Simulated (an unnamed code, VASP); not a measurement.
One calculation of Li2Lu2O3 (a cell with a defect), two programs

```
Li Lu O
1.0
    -2.17152    2.17152    4.96283
     2.17152   -2.17152    4.96283
     2.17152    2.17152   -4.96283
Li Lu O
2 2 3
Direct
  0.25900 0.75900 0.50000
  0.49870 0.49870 0.00000
  0.00036 0.00036 0.00000
  0.74426 0.24426 0.50000
  0.77939 0.77939 0.00000
  0.52140 0.02140 0.50000
  0.22153 0.22153 0.00000
```

Alike in both runs: functional PBEsol; k mesh 5 × 5 × 5; occupations gaussian, width 0.05 eV; no spin polarisation.

The unnamed code relaxed the structure, and its values are those at the end. VASP's run is a single point on that final structure, the one shown.

|  | VASP | unnamed code |
| --- | --- | --- |
| version | VASP 6.6.1 | unnamed code |
| potentials or method | VASP PAW PBE potentials, release 64 (Li_sv, Lu, O) | scalar-relativistic, plane waves, PAW |
| plane-wave cutoff (eV) | 520 | 420 |
| valence electrons in the cell | 74 | 74 |

```csv
,VASP,unnamed code,unnamed code less VASP
gap on the k mesh at the Fermi level (eV),0.44,0.46,+0.013
least direct gap on the mesh (eV),0.54,0.55,+0.012
rms of the force components (eV/Å),0.026,0.007,-0.0194
```

The unnamed code warned: «stress_scf_threshold_loose».

Caveats: the PAW data sets were made with another functional, which shifts forces and pressure a little (VASP); spin-orbit coupling is left out, which moves the levels of the heavy elements.

Time and hardware:

- unnamed code: 20 s of wall time on 8 threads (processor not recorded), started by `dft run input.yaml --threads 8 --pin off --max-ram 12288MiB --backend cpu --events-out ev --progress --plain --runs-dir out`.

Each time is that of a single run on a shared host, so it is rough. The unnamed code's time covers its whole relaxation, of 4 steps. The unnamed code was a development build.
